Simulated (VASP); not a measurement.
# Ti3Nb (Pm-3m) in VASP: further runs, part 2 of 2

VASP 6.6.1.

## (4) Single point, PBEsol

This run uses another cell than the first one, of 16.95 Å³/atom.

Input file INCAR:

```
SYSTEM = Ti3Nb
ALGO = Normal
EDIFF = 1E-6
ENCUT = 500
GGA = PS
GGA_COMPAT = .False.
ISIF = 2
ISMEAR = -1
LASPH = .True.
LCHARG = .True.
LELF = .True.
LREAL = .False.
LVHAR = .True.
LWAVE = .False.
NBANDS = 32
NELM = 120
PREC = Accurate
SIGMA = 0.1
```

Input file KPOINTS:

```
k-points
0
Gamma
  6 6 6
  0 0 0
```

Input file POSCAR:

```
Ti3Nb
1.0
    4.0775689492      0.0000000000      0.0000000000
    0.0000000000      4.0775689492      0.0000000000
    0.0000000000      0.0000000000      4.0775689492
Ti Nb
3 1
Direct
    0.0000000000      0.5000000000      0.5000000000
    0.5000000000      0.0000000000      0.5000000000
    0.5000000000      0.5000000000      0.0000000000
    0.0000000000      0.0000000000      0.0000000000
```

Potentials or basis: VASP PAW PBE potentials, release 64 (Ti_sv, Nb_sv).

On the command line:

```bash
cat potpaw_PBE.64/Ti_sv/POTCAR potpaw_PBE.64/Nb_sv/POTCAR > POTCAR
mpirun -np 1 vasp_std > vasp.out
```

OUTCAR:

```text
SYSTEM = Ti3Nb
   EDIFF = 1E-6
   ENCUT = 500
   GGA = PS
   ISIF = 2
   ISMEAR = -1
   LASPH = .True.
   LREAL = .False.
   NELM = 120
   PREC = Accurate

 ion  position               nearest neighbor table
   1  0.000  0.500  0.500-   2 2.88   3 2.88   4 2.88   3 2.88   4 2.88   2 2.88   4 2.88   4 2.88
                             2 2.88   3 2.88   3 2.88   2 2.88
   2  0.500  0.000  0.500-   1 2.88   3 2.88   4 2.88   3 2.88   4 2.88   1 2.88   3 2.88   3 2.88
                             1 2.88   4 2.88   4 2.88   1 2.88
   3  0.500  0.500  0.000-   1 2.88   2 2.88   4 2.88   1 2.88   2 2.88   2 2.88   4 2.88   2 2.88
                             1 2.88   4 2.88   1 2.88   4 2.88
   4  0.000  0.000  0.000-   1 2.88   2 2.88   3 2.88   1 2.88   2 2.88   1 2.88   3 2.88   1 2.88
                             2 2.88   3 2.88   2 2.88   3 2.88

  LATTYP: Found a simple cubic cell.
 ALAT       =     4.0775689492

  Lattice vectors:

 A1 = (   4.0775689492,   0.0000000000,   0.0000000000)
 A2 = (   0.0000000000,   4.0775689492,   0.0000000000)
 A3 = (   0.0000000000,   0.0000000000,   4.0775689492)

Analysis of symmetry for initial positions (statically):
=====================================================================
 Subroutine PRICEL returns:
 Original cell was already a primitive cell.

 Routine SETGRP: Setting up the symmetry group for a
 simple cubic supercell.

 Subroutine GETGRP returns: Found 48 space group operations
 (whereof 48 operations were pure point group operations)
 out of a pool of 48 trial point group operations.

The static configuration has the point symmetry O_h .

Analysis of symmetry for dynamics (positions and initial velocities):
=====================================================================
 Subroutine PRICEL returns:
 Original cell was already a primitive cell.

 Routine SETGRP: Setting up the symmetry group for a
 simple cubic supercell.

 Subroutine GETGRP returns: Found 48 space group operations
 (whereof 48 operations were pure point group operations)
 out of a pool of 48 trial point group operations.

The dynamic configuration has the point symmetry O_h .

 Subroutine INISYM returns: Found 48 space group operations
 (whereof 48 operations are pure point group operations),
 and found     1 'primitive' translations

----------------------------------------------------------------------------------------

                                     Primitive cell

  volume of cell :      67.7960

  direct lattice vectors                    reciprocal lattice vectors
     4.077568949  0.000000000  0.000000000     0.245244167  0.000000000  0.000000000
     0.000000000  4.077568949  0.000000000     0.000000000  0.245244167  0.000000000
     0.000000000  0.000000000  4.077568949     0.000000000  0.000000000  0.245244167

  length of vectors
     4.077568949  4.077568949  4.077568949     0.245244167  0.245244167  0.245244167

  position of ions in fractional coordinates (direct lattice)
     0.000000000  0.500000000  0.500000000
     0.500000000  0.000000000  0.500000000
     0.500000000  0.500000000  0.000000000
     0.000000000  0.000000000  0.000000000

  ion indices of the primitive-cell ions
   primitive index   ion index
                 1           1
                 2           2
                 3           3
                 4           4

----------------------------------------------------------------------------------------

 KPOINTS: k-points

Automatic generation of k-mesh.
 Grid dimensions read from file:
 generate k-points for:    6    6    6

 Generating k-lattice:

  Cartesian coordinates                     Fractional coordinates (reciprocal lattice)
     0.040874028  0.000000000  0.000000000     0.166666667  0.000000000  0.000000000
     0.000000000  0.040874028  0.000000000     0.000000000  0.166666667  0.000000000
     0.000000000  0.000000000  0.040874028     0.000000000  0.000000000  0.166666667

  Length of vectors
     0.040874028  0.040874028  0.040874028

  Shift w.r.t. Gamma in fractional coordinates (k-lattice)
     0.000000000  0.000000000  0.000000000

 Subroutine IBZKPT returns following result:
 ===========================================

 Found     20 irreducible k-points:

 Following reciprocal coordinates:
            Coordinates               Weight
  0.000000  0.000000  0.000000      1.000000
  0.166667  0.000000  0.000000      6.000000
  0.333333  0.000000  0.000000      6.000000
  0.500000  0.000000  0.000000      3.000000
  0.166667  0.166667  0.000000     12.000000
  0.333333  0.166667  0.000000     24.000000
[... 12 lines left out ...]
  0.500000  0.500000  0.333333      6.000000
  0.500000  0.500000  0.500000      1.000000
   k-points           NKPTS =     20   k-points in BZ     NKDIM =     20   number of bands    NBANDS=     32
   number of dos      NEDOS =    301   number of ions     NIONS =      4
   total plane-waves  NPLWV =  27000
   dimension x,y,z NGX =    30 NGY =   30 NGZ =   30
   dimension x,y,z NGXF=    60 NGYF=   60 NGZF=   60
   ions per type =               3   1
   NGX,Y,Z   is equivalent  to a cutoff of  12.23, 12.23, 12.23 a.u.
   NGXF,Y,Z  is equivalent  to a cutoff of  24.46, 24.46, 24.46 a.u.
 SYSTEM =  Ti3Nb
   PREC   = accura    normal or accurate (medium, high low for compatibility)
   ISTART =      0    job   : 0-new  1-cont  2-samecut
   ICHARG =      2    charge: 1-file 2-atom 10-const
   ISPIN  =      1    spin polarized calculation?
   LNONCOLLINEAR =      F non collinear calculations
   LSORBIT =      F    spin-orbit coupling
   LASPH  =      T    aspherical Exc in radial PAW
   ENCUT  =  500.0 eV  36.75 Ry    6.06 a.u.   7.43  7.43  7.43*2*pi/ulx,y,z
   NELM   =    120;   NELMIN=  2; NELMDL= -5     # of ELM steps
   EDIFF  = 0.1E-05   stopping-criterion for ELM
   LREAL  =      F    real-space projection
[... 7 lines left out ...]
   TEBEG  =    0.0;   TEEND  =   0.0 temperature during run
   PSTRESS=    0.0 pullay stress
   NELECT =      49.0000    total number of electrons
   NUPDOWN=      -1.0000    fix difference up-down
   EMIN   =  10.00;   EMAX   =-10.00  energy-range for DOS
   EFERMI =   0.00;   METHOD = LEGACY
   ISMEAR =    -1;   SIGMA  =   0.10  broadening in eV -4-tet -1-fermi 0-gaus
   EFERMI_NEDOS =   21; number of points for ismear=-14 and -15
   IALGO  =     38    algorithm
   IMIX   =      4    mixing-type and parameters
     AMIX     =   0.40;   BMIX     =  1.00
     AMIX_MAG =   1.60;   BMIX_MAG =  1.00
  volume/ion in A,a.u.               =      16.95       114.38
  Fermi-wavevector in a.u.,A,eV,Ry     =   1.469171  2.776330 29.367659  2.158462
  Thomas-Fermi vector in A             =   2.584580
   LORBIT       =      0    0 simple, 1 ext, 2 COOP (PROOUT), +10 PAW based schemes
   GGA     = PS    functional components
   LHFCALC =     F    Hartree Fock is set to
   AEXX    =    0.0000 exact exchange contribution
   IVDW    =     0    specifies the selected vdW correction
   LEPSILON=     F    determine dielectric tensor
   LRPA    =     F    only Hartree local field effects (RPA)
 non-spin polarized calculation
  energy-cutoff  :      500.00
  volume of cell :       67.80
 maximum number of plane-waves:      1750
 NGX is ok and might be reduce to    30
   NGX = 15   NGY = 15   NGZ = 15

 number of electron      49.0000020 magnetization

 Free energy of the ion-electron system (eV)
  ---------------------------------------------------
  ext. energy  EPLUGINS =         0.00000000
  ---------------------------------------------------
  free energy    TOTEN  =       -35.72154959 eV

  energy without entropy =      -35.52853245  energy(sigma->0) =      -35.62504102

 E-fermi :   9.3632     XC(G=0): -12.0646

 val. band max:        9.3575311225   @ k =   0.3333   0.3333   0.1667
 cond. band min:       9.4122903461   @ k =   0.5000   0.5000   0.1667
 fundamental gap:      0.0547592236
 Fermi energy:         9.3631621383

 k-point     1 :       0.0000    0.0000    0.0000
  band No.  band energies     occupation
      1     -47.1026      2.00000
      2     -46.9597      2.00000
      3     -46.9597      2.00000
      4     -44.8995      2.00000
      5     -23.6671      2.00000
      6     -23.6671      2.00000
[... 689 lines left out ...]
     31      10.4003      0.00006
     32      10.4003      0.00006

------------------------ aborting loop because EDIFF is reached ----------------------------------------

  FORCE on cell =-STRESS in cart. coord.  units (eV):
  Direction    XX          YY          ZZ          XY          YZ          ZX
  --------------------------------------------------------------------------------------
  -------------------------------------------------------------------------------------
  Total       -0.1072542     -0.1072542     -0.1072542      0.0000000      0.0000000     -0.0000000
  in kB       -2.5346669     -2.5346669     -2.5346669      0.0000000      0.0000000     -0.0000000
  external PRESSURE =      -2.5346669 kB  Pullay stress =       0.0000000 kB

 VOLUME and BASIS-vectors are now :
 -----------------------------------------------------------------------------
  energy-cutoff  :      500.00
  volume of cell :       67.80
      direct lattice vectors                 reciprocal lattice vectors
     4.077568949  0.000000000  0.000000000     0.245244167  0.000000000  0.000000000
     0.000000000  4.077568949  0.000000000     0.000000000  0.245244167  0.000000000
     0.000000000  0.000000000  4.077568949     0.000000000  0.000000000  0.245244167

 POSITION                                       TOTAL-FORCE (eV/Angst)
 -----------------------------------------------------------------------------------
      0.00000      2.03878      2.03878         0.000000      0.000000      0.000000
      2.03878      0.00000      2.03878         0.000000      0.000000      0.000000
      2.03878      2.03878      0.00000         0.000000      0.000000      0.000000
      0.00000      0.00000      0.00000         0.000000      0.000000      0.000000
 -----------------------------------------------------------------------------------
    total drift:                                0.000000      0.000000     -0.000000

  FREE ENERGIE OF THE ION-ELECTRON SYSTEM (eV)
  ---------------------------------------------------
  free  energy   TOTEN  =       -35.7215495892 eV

  energy  without entropy=      -35.5285324515  energy(sigma->0) =      -35.62504102
```

stdout:

```text
POSCAR found type information on POSCAR TiNb
 POSCAR found :  2 types and       4 ions
 scaLAPACK will be used
 -----------------------------------------------------------------------------
|                                                                             |
|                                                                             |
|     You enforced a specific xc type in the INCAR file but a different       |
|     I HOPE YOU KNOW WHAT YOU ARE DOING!                                     |
|                                                                             |
 -----------------------------------------------------------------------------

 LDA part: xc-table for (Slater+PW92), standard interpolation
 POSCAR, INCAR and KPOINTS ok, starting setup
 FFT: planning ... GRIDC
 FFT: planning ... GRID_SOFT
 FFT: planning ... GRID
 WAVECAR not read
 entering main loop
```

Wall time 35 s (1 thread of Intel Xeon 8481C, shared host); peak memory 0.18 GiB.

Results:

| Item | Value |
| --- | --- |
| Free energy | -35.7215 eV |
| Pressure | -0.3 GPa |
| Band gap on the k mesh | zero (an odd number of electrons rules out a gap without spin polarisation) |

Caveat: the PAW data sets were made with another functional, which shifts forces and pressure a little.

## (5) Single point, PBEsol

This run uses another cell than the first one, of 19.07 Å³/atom.

Input file INCAR:

```
PREC     = Accurate       # precision mode
ENCUT    = 500            # plane-wave cutoff, eV
EDIFF    = 1E-6           # SCF threshold, eV
ISMEAR   = -1             # smearing method
SIGMA    = 0.1            # smearing width, eV
LREAL    = False          # projectors in reciprocal space
LASPH    = True           # aspherical terms in the spheres
NELM     = 120            # most SCF steps
ALGO     = Normal         # electronic algorithm
ISIF     = 2              # what is computed and relaxed
LWAVE    = False          # write WAVECAR
LCHARG   = False          # write CHGCAR
GGA      = PS             # functional
NBANDS   = 32             # bands
GGA_COMPAT= False
```

Input file KPOINTS:

```
Automatic mesh
0
Gamma
  6 6 6
```

Input file POSCAR:

```
Ti3Nb
1.0
    4.2408426043      0.0000000000      0.0000000000
    0.0000000000      4.2408426043      0.0000000000
    0.0000000000      0.0000000000      4.2408426043
Ti Nb
3 1
Direct
    0.0000000000      0.5000000000      0.5000000000
    0.5000000000      0.0000000000      0.5000000000
    0.5000000000      0.5000000000      0.0000000000
    0.0000000000      0.0000000000      0.0000000000
```

On the command line:

```bash
cat potpaw_PBE.64/Ti_sv/POTCAR potpaw_PBE.64/Nb_sv/POTCAR > POTCAR
mpirun -np 1 vasp_std > vasp.out
```

It took 32 s on 1 thread of Intel Xeon 8481C, shared host; peak memory 0.19 GiB.

The run converged. Its results:

| Item | Value |
| --- | --- |
| Free energy | -35.3596 eV |
| Pressure | -12.5 GPa |
| Band gap on the k mesh | zero (an odd number of electrons rules out a gap without spin polarisation) |

Levels at points of the mesh, in eV from the Fermi level:
```csv
k point,band 20,band 21,band 22,band 23,band 24,band 25,band 26,band 27,band 28,band 29
"(0.00, 0.00, 0.00)",-2.32,-1.94,-1.94,-1.94,0.66,0.66,0.66,2.25,2.25,2.65
"(0.50, 0.00, 0.00)",-1.34,-1.06,-0.83,-0.83,-0.55,-0.31,-0.31,0.89,0.98,1.74
"(0.50, 0.50, 0.00)",-1.99,-0.78,-0.78,-0.51,-0.39,-0.23,-0.19,-0.05,-0.05,1.44
"(0.50, 0.50, 0.50)",-2.43,0.34,0.34,0.37,0.55,0.55,0.55,0.63,0.63,0.63
```

Caveat: the cell stands under tension; the PAW data sets were made with another functional, which shifts forces and pressure a little.

## (6) The runs side by side

```tsv
cell	gap on the mesh (eV)	pressure (GPa)
a = 4.020 Å, 4 atoms	none	5.7
a = 4.133 Å, 4 atoms	none	-5.1
a = 4.078 Å, 4 atoms	none	-0.3
a = 4.241 Å, 4 atoms	none	-12.5
```

Alike in all rows: task single point; level PBEsol; potentials or basis VASP PAW PBE potentials, release 64 (Ti_sv, Nb_sv); no spin polarisation; k mesh 6 × 6 × 6; cutoff (eV) 500; smearing fermi-dirac 0.1 eV.

Caveats: the PAW data sets were made with another functional, which shifts forces and pressure a little; the cell stands under tension (at least some runs); the cell stands under pressure (at least some runs).

Absolute energies hang on the potentials; compare differences alone.

The gap in the log of VASP goes by the Fermi energy; the results here count the filled bands.